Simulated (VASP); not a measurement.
# SrGe3Pt (I4mm) in VASP: a series of runs

Aim: see how the results for SrGe3Pt move with the level of theory and the settings. Levels: PBE, LDA. Tasks: single point.

Program: VASP 6.6.1. These are calculated values, not measurements. Logs are shortened: lines on timing, memory, paths and dates and some standing lists are left out, and cuts for length are marked.

## 1. The structure

Symmetry: I4mm, No. 107, tetragonal system. The conventional cell has a = 4.513 Å, b = 4.513 Å, c = 10.122 Å, α = 90.00°, β = 90.00°, γ = 90.00°. Sr (site symmetry 4mm) has 12 Ge at 3.34 to 3.43 Å and 5 Pt at 3.52 to 3.58 Å as nearest neighbours. Around Ge (site symmetry 2mm) lie 2 Pt at 2.51 Å and 2 Ge at 2.70 Å. Around Ge (site symmetry 4mm) lie 1 Pt at 2.48 Å and 4 Ge at 2.70 Å. Around Pt (site symmetry 4mm) lie 5 Ge at 2.48 to 2.51 Å.

The cell comes from a database or a generator and needn't be the stable form of this composition.

## 2. Single point, PBE

Contents of INCAR:

```
PREC     = Accurate       # precision mode
ENCUT    = 520            # plane-wave cutoff, eV
EDIFF    = 1E-7           # SCF threshold, eV
ISMEAR   = 0              # smearing method
SIGMA    = 0.1            # smearing width, eV
LREAL    = False          # projectors in reciprocal space
LASPH    = True           # aspherical terms in the spheres
NELM     = 100            # most SCF steps
ALGO     = Normal         # electronic algorithm
ISIF     = 2              # what is computed and relaxed
LWAVE    = False          # write WAVECAR
LCHARG   = False          # write CHGCAR
GGA      = PE             # functional
NBANDS   = 39             # bands
```

Contents of KPOINTS:

```
Automatic mesh
0
Gamma
  4 4 4
```

Contents of POSCAR:

```
SrGe3Pt
1.0
   -2.2565962700      2.2565962700      5.0608117700
    2.2565962700     -2.2565962700      5.0608117700
    2.2565962700      2.2565962700     -5.0608117700
Sr Ge Pt
1 3 1
Direct
    0.0004909900      0.0004909900      0.0000000000
    0.2556610600      0.7556610600      0.5000000000
    0.7556610600      0.2556610600      0.5000000000
    0.4015804800      0.4015804800      0.0000000000
    0.6466044100      0.6466044100      0.0000000000
```

Potentials or basis: VASP PAW PBE potentials, release 64 (Sr_sv, Ge_d, Pt).

Command:

```sh
$ cat potpaw_PBE.64/Sr_sv/POTCAR potpaw_PBE.64/Ge_d/POTCAR potpaw_PBE.64/Pt/POTCAR > POTCAR
$ mpirun -np 1 vasp_std > vasp.out
```

OUTCAR:

```text
PREC = Accurate
   ENCUT = 520
   EDIFF = 1E-7
   ISMEAR = 0
   LREAL = False
   LASPH = True
   NELM = 100
   ISIF = 2
   GGA = PE

 ion  position               nearest neighbor table
   1  0.000  0.000  0.000-   4 3.34   4 3.34   4 3.34   4 3.34   3 3.35   3 3.35   2 3.35   2 3.35
                             3 3.43   2 3.43   3 3.43   2 3.43   5 3.52   5 3.52   5 3.52   5 3.52
   2  0.256  0.756  0.500-   5 2.51   5 2.51   4 2.70   4 2.70   1 3.35   1 3.35   1 3.43   1 3.43

   3  0.756  0.256  0.500-   5 2.51   5 2.51   4 2.70   4 2.70   1 3.35   1 3.35   1 3.43   1 3.43

   4  0.402  0.402  0.000-   5 2.48   3 2.70   2 2.70   2 2.70   3 2.70   1 3.34   1 3.34   1 3.34
                             1 3.34
   5  0.647  0.647  0.000-   4 2.48   3 2.51   2 2.51   2 2.51   3 2.51   1 3.52   1 3.52   1 3.52
                             1 3.52   1 3.58

  LATTYP: Found a body centered tetragonal cell.
 ALAT       =     4.5131925400
 C/A-ratio  =     2.2426748804

  Lattice vectors:

 A1 = (  -2.2565962700,   2.2565962700,   5.0608117700)
 A2 = (   2.2565962700,  -2.2565962700,   5.0608117700)
 A3 = (   2.2565962700,   2.2565962700,  -5.0608117700)

Analysis of symmetry for initial positions (statically):
=====================================================================
 Subroutine PRICEL returns:
 Original cell was already a primitive cell.

 Routine SETGRP: Setting up the symmetry group for a
 body centered tetragonal supercell.

 Subroutine GETGRP returns: Found  8 space group operations
 (whereof  8 operations were pure point group operations)
 out of a pool of 16 trial point group operations.

The static configuration has the point symmetry C_4v.

Analysis of symmetry for dynamics (positions and initial velocities):
=====================================================================
 Subroutine PRICEL returns:
 Original cell was already a primitive cell.

 Routine SETGRP: Setting up the symmetry group for a
 body centered tetragonal supercell.

 Subroutine GETGRP returns: Found  8 space group operations
 (whereof  8 operations were pure point group operations)
 out of a pool of 16 trial point group operations.

The dynamic configuration has the point symmetry C_4v.

 Subroutine INISYM returns: Found  8 space group operations
 (whereof  8 operations are pure point group operations),
 and found     1 'primitive' translations

----------------------------------------------------------------------------------------

                                     Primitive cell

  volume of cell :     103.0832

  direct lattice vectors                    reciprocal lattice vectors
    -2.256596270  2.256596270  5.060811770     0.000000000  0.221572643  0.098798379
     2.256596270 -2.256596270  5.060811770     0.221572643  0.000000000  0.098798379
     2.256596270  2.256596270 -5.060811770     0.221572643  0.221572643  0.000000000

  length of vectors
     5.982998347  5.982998347  5.982998347     0.242601640  0.242601640  0.313351037

  position of ions in fractional coordinates (direct lattice)
     0.000490990  0.000490990  0.000000000
     0.255661060  0.755661060  0.500000000
     0.755661060  0.255661060  0.500000000
     0.401580480  0.401580480  0.000000000
     0.646604410  0.646604410  0.000000000

  ion indices of the primitive-cell ions
   primitive index   ion index
                 1           1
                 2           2
                 3           3
                 4           4
                 5           5

----------------------------------------------------------------------------------------

 KPOINTS: Automatic mesh

Automatic generation of k-mesh.
 Grid dimensions read from file:
 generate k-points for:    4    4    4

 Generating k-lattice:

  Cartesian coordinates                     Fractional coordinates (reciprocal lattice)
     0.000000000  0.055393161  0.024699595     0.250000000  0.000000000  0.000000000
     0.055393161  0.000000000  0.024699595     0.000000000  0.250000000  0.000000000
     0.055393161  0.055393161  0.000000000     0.000000000  0.000000000  0.250000000

  Length of vectors
     0.060650410  0.060650410  0.078337759

  Shift w.r.t. Gamma in fractional coordinates (k-lattice)
     0.000000000  0.000000000  0.000000000

 Subroutine IBZKPT returns following result:
 ===========================================

 Found     13 irreducible k-points:

 Following reciprocal coordinates:
            Coordinates               Weight
  0.000000  0.000000  0.000000      1.000000
  0.250000  0.000000 -0.000000      8.000000
  0.500000  0.000000 -0.000000      4.000000
  0.250000  0.250000 -0.000000      8.000000
  0.500000  0.250000 -0.000000     16.000000
 -0.250000  0.250000  0.000000      4.000000
  0.500000  0.500000 -0.000000      2.000000
  0.250000  0.250000  0.250000      2.000000
 -0.250000  0.250000  0.250000      4.000000
  0.500000  0.500000  0.250000      4.000000
 -0.250000  0.500000  0.250000      8.000000
 -0.250000 -0.250000  0.250000      2.000000
  0.500000  0.500000  0.500000      1.000000
   k-points           NKPTS =     13   k-points in BZ     NKDIM =     13   number of bands    NBANDS=     39
   number of dos      NEDOS =    301   number of ions     NIONS =      5
   total plane-waves  NPLWV = 110592
   dimension x,y,z NGX =    48 NGY =   48 NGZ =   48
   dimension x,y,z NGXF=    96 NGYF=   96 NGZF=   96
   ions per type =               1   3   1
   NGX,Y,Z   is equivalent  to a cutoff of  13.34, 13.34, 13.34 a.u.
   NGXF,Y,Z  is equivalent  to a cutoff of  26.67, 26.67, 26.67 a.u.
 SYSTEM =  unknown system
   PREC   = accura    normal or accurate (medium, high low for compatibility)
   ISTART =      0    job   : 0-new  1-cont  2-samecut
   ICHARG =      2    charge: 1-file 2-atom 10-const
   ISPIN  =      1    spin polarized calculation?
   LNONCOLLINEAR =      F non collinear calculations
   LSORBIT =      F    spin-orbit coupling
   LASPH  =      T    aspherical Exc in radial PAW
   ENCUT  =  520.0 eV  38.22 Ry    6.18 a.u.  11.12 11.12 11.12*2*pi/ulx,y,z
   NELM   =    100;   NELMIN=  2; NELMDL= -5     # of ELM steps
   EDIFF  = 0.1E-06   stopping-criterion for ELM
   LREAL  =      F    real-space projection
   EDIFFG = 0.1E-05   stopping-criterion for IOM
   NSW    =      0    number of steps for IOM
   IBRION =     -1    ionic relax: 0-MD 1-quasi-New 2-CG
   NFREE  =      0    steps in history (QN), initial steepest desc. (CG)
   ISIF   =      2    stress and relaxation
   ISYM   =      2    0-nonsym 1-usesym 2-fastsym
   POTIM  = 0.5000    time-step for ionic-motion
   TEBEG  =    0.0;   TEEND  =   0.0 temperature during run
   PSTRESS=    0.0 pullay stress
   NELECT =      62.0000    total number of electrons
   NUPDOWN=      -1.0000    fix difference up-down
   EMIN   =  10.00;   EMAX   =-10.00  energy-range for DOS
   EFERMI =   0.00;   METHOD = LEGACY
   ISMEAR =     0;   SIGMA  =   0.10  broadening in eV -4-tet -1-fermi 0-gaus
   EFERMI_NEDOS =   21; number of points for ismear=-14 and -15
   IALGO  =     38    algorithm
   IMIX   =      4    mixing-type and parameters
     AMIX     =   0.40;   BMIX     =  1.00
     AMIX_MAG =   1.60;   BMIX_MAG =  1.00
  volume/ion in A,a.u.               =      20.62       139.13
  Fermi-wavevector in a.u.,A,eV,Ry     =   1.381898  2.611409 25.982270  1.909643
  Thomas-Fermi vector in A             =   2.506640
   LORBIT       =      0    0 simple, 1 ext, 2 COOP (PROOUT), +10 PAW based schemes
   GGA     = PE    functional components
   LHFCALC =     F    Hartree Fock is set to
   AEXX    =    0.0000 exact exchange contribution
   IVDW    =     0    specifies the selected vdW correction
   LEPSILON=     F    determine dielectric tensor
   LRPA    =     F    only Hartree local field effects (RPA)
 non-spin polarized calculation
 Gauss-broadening in eV      SIGMA  =   0.10
  energy-cutoff  :      520.00
  volume of cell :      103.08
 maximum number of plane-waves:      2802
 NGX is ok and might be reduce to    48
   NGX = 23   NGY = 23   NGZ = 23

 number of electron      61.9999988 magnetization

 Free energy of the ion-electron system (eV)
  ---------------------------------------------------
  ext. energy  EPLUGINS =         0.00000000
  ---------------------------------------------------
  free energy    TOTEN  =       -24.45631600 eV

  energy without entropy =      -24.44949158  energy(sigma->0) =      -24.45290379

 E-fermi :   6.4700     XC(G=0): -10.9019

 val. band max:        6.3960435437   @ k =  -0.2500   0.2500   0.2500
 cond. band min:       6.5197470990   @ k =   0.5000   0.0000  -0.0000
 fundamental gap:      0.1237035553
 Fermi energy:         6.4700448493

 k-point     1 :       0.0000    0.0000    0.0000
  band No.  band energies     occupation
      1     -28.9662      2.00000
      2     -18.3832      2.00000
      3     -18.3752      2.00000
      4     -18.3524      2.00000
      5     -18.3432      2.00000
      6     -18.3432      2.00000
[... 31 lines left out ...]
     38      10.5940      0.00000
     39      11.4394      0.00000

 k-point     2 :       0.2500    0.0000   -0.0000
  band No.  band energies     occupation
      1     -28.9648      2.00000
      2     -18.3812      2.00000
      3     -18.3625      2.00000
      4     -18.3581      2.00000
      5     -18.3427      2.00000
      6     -18.3426      2.00000
[... 31 lines left out ...]
     38      11.6942      0.00000
     39      11.7586      0.00000

 k-point     3 :       0.5000    0.0000   -0.0000
  band No.  band energies     occupation
      1     -28.9633      2.00000
      2     -18.3750      2.00000
      3     -18.3676      2.00000
      4     -18.3447      2.00000
      5     -18.3423      2.00000
      6     -18.3312      2.00000
[... 31 lines left out ...]
     38      11.8132      0.00000
     39      11.9895      0.00000

 k-point     4 :       0.2500    0.2500   -0.0000
  band No.  band energies     occupation
      1     -28.9634      2.00000
      2     -18.3813      2.00000
      3     -18.3635      2.00000
      4     -18.3523      2.00000
      5     -18.3471      2.00000
      6     -18.3388      2.00000
[... 31 lines left out ...]
     38      10.8424      0.00000
     39      11.5685      0.00000
[... 292 lines left out ...]
     38      10.5363      0.00000
     39      11.2041      0.00000

 k-point    12 :      -0.2500   -0.2500    0.2500
  band No.  band energies     occupation
      1     -28.9661      2.00000
      2     -18.3835      2.00000
      3     -18.3751      2.00000
      4     -18.3523      2.00000
      5     -18.3432      2.00000
      6     -18.3432      2.00000
[... 31 lines left out ...]
     38      10.4946      0.00000
     39      11.2593      0.00000

 k-point    13 :       0.5000    0.5000    0.5000
  band No.  band energies     occupation
      1     -28.9659      2.00000
      2     -18.3838      2.00000
      3     -18.3750      2.00000
      4     -18.3521      2.00000
      5     -18.3433      2.00000
      6     -18.3433      2.00000
[... 31 lines left out ...]
     38       9.5982      0.00000
     39      10.4287      0.00000

------------------------ aborting loop because EDIFF is reached ----------------------------------------

  FORCE on cell =-STRESS in cart. coord.  units (eV):
  Direction    XX          YY          ZZ          XY          YZ          ZX
  --------------------------------------------------------------------------------------
  -------------------------------------------------------------------------------------
  Total        0.6006232      0.6006232      2.2579500      0.0000000      0.0000000     -0.0000000
  in kB        9.3352252      9.3352252     35.0943327      0.0000000      0.0000000     -0.0000000
  external PRESSURE =      17.9215944 kB  Pullay stress =       0.0000000 kB

 VOLUME and BASIS-vectors are now :
 -----------------------------------------------------------------------------
  energy-cutoff  :      520.00
  volume of cell :      103.08
      direct lattice vectors                 reciprocal lattice vectors
    -2.256596270  2.256596270  5.060811770     0.000000000  0.221572643  0.098798379
     2.256596270 -2.256596270  5.060811770     0.221572643  0.000000000  0.098798379
     2.256596270  2.256596270 -5.060811770     0.221572643  0.221572643  0.000000000

 POSITION                                       TOTAL-FORCE (eV/Angst)
 -----------------------------------------------------------------------------------
      0.00000      0.00000      0.00497         0.000000      0.000000      0.042037
      2.25660      0.00000      2.58771        -0.000000     -0.000000     -0.187824
      0.00000      2.25660      2.58771        -0.000000     -0.000000     -0.187824
      0.00000      0.00000      4.06465         0.000000      0.000000      0.302047
      0.00000      0.00000      6.54469         0.000000      0.000000      0.031563
 -----------------------------------------------------------------------------------
    total drift:                               -0.000001     -0.000001      0.001085

  FREE ENERGIE OF THE ION-ELECTRON SYSTEM (eV)
  ---------------------------------------------------
  free  energy   TOTEN  =       -24.4563159960 eV

  energy  without entropy=      -24.4494915784  energy(sigma->0) =      -24.45290379
```

It took 88 s on 1 thread of AMD EPYC 7R13 (Zen 3), shared host; peak memory 0.31 GiB.

Results:

```
Free energy            : -24.4563 eV
Pressure               : 1.8 GPa
Largest force          : 0.302 eV/Å
Band gap on the k mesh : none (metal or under the smearing width)
```

Forces in eV/Å, atoms in the order of the input:
```
Sr   0.000  0.000  0.042
Ge   0.000  0.000 -0.188
Ge   0.000  0.000 -0.188
Ge   0.000  0.000  0.302
Pt   0.000  0.000  0.032
```

Stress tensor (GPa, compression positive):
```
0.93 0.00 0.00
0.00 0.93 0.00
0.00 0.00 3.51
```

Caveat: the k mesh is coarse (spacing up to 0.49 Å⁻¹), so the values aren't converged. The run has no spin-orbit coupling, so splittings on Pt are missing.

## 3. Single point, LDA

This run uses another cell than the first one, of 21.85 Å³/atom, 1.060 times its volume.

Contents of INCAR:

```
PREC = Accurate
ENCUT = 520
EDIFF = 1E-7
ISMEAR = -5
SIGMA = 0.1
LREAL = False
LASPH = True
NELM = 100
ALGO = Normal
ISIF = 2
LWAVE = False
LCHARG = False
NBANDS = 39
```

Contents of KPOINTS:

```
regular mesh
0
Gamma
  4 4 4
```

Edit POSCAR of step 2 so:

```diff
@@ -2,5 +2,5 @@
 1.0
-   -2.2565962700      2.2565962700      5.0608117700
-    2.2565962700     -2.2565962700      5.0608117700
-    2.2565962700      2.2565962700     -5.0608117700
+   -2.3008544919      2.3008544919      5.1600685726
+    2.3008544919     -2.3008544919      5.1600685726
+    2.3008544919      2.3008544919     -5.1600685726
 Sr Ge Pt
```

Potentials or basis: VASP PAW LDA potentials, release 64 (Sr_sv, Ge_d, Pt).

Command:

```sh
$ cat potpaw_LDA.64/Sr_sv/POTCAR potpaw_LDA.64/Ge_d/POTCAR potpaw_LDA.64/Pt/POTCAR > POTCAR
$ mpirun -np 1 vasp_std > vasp.out
```

Run time: 1.8 min. Hardware: 1 thread of AMD EPYC 7R13 (Zen 3), shared host; peak memory 0.25 GiB.

It converged, with:

```
Free energy            : -28.2652 eV
Pressure               : -8.4 GPa
Largest force          : 0.433 eV/Å
Band gap on the k mesh : none (metal or under the smearing width)
```

Forces in eV/Å, atoms in the order of the input:
```
Sr   0.000  0.000 -0.032
Ge   0.000  0.000 -0.351
Ge   0.000  0.000 -0.351
Ge   0.000  0.000  0.433
Pt   0.000  0.000  0.302
```

Stress tensor (GPa, compression positive):
```
-9.36  0.00  0.00
 0.00 -9.36  0.00
 0.00  0.00 -6.52
```

Levels at points of the mesh, in eV from the Fermi level:
```tsv
k point	band 29	band 30	band 31	band 32	band 33	band 34
(0.00, 0.00, 0.00)	-1.94	-1.94	0.15	0.15	0.59	0.92
(0.50, 0.00, 0.00)	-2.03	-1.46	-0.35	-0.04	0.80	1.68
(0.50, 0.50, 0.00)	-2.50	-2.23	-2.16	1.81	2.62	3.47
(0.50, 0.50, 0.50)	-2.71	-0.95	1.67	1.67	1.75	1.88
```

Caveat: the k mesh is coarse (spacing up to 0.48 Å⁻¹), so the values aren't converged; tetrahedron occupations give inexact forces and stress in metals. The run has no spin-orbit coupling, so splittings on Pt are missing.

(Part 1 of 2 ends here.)
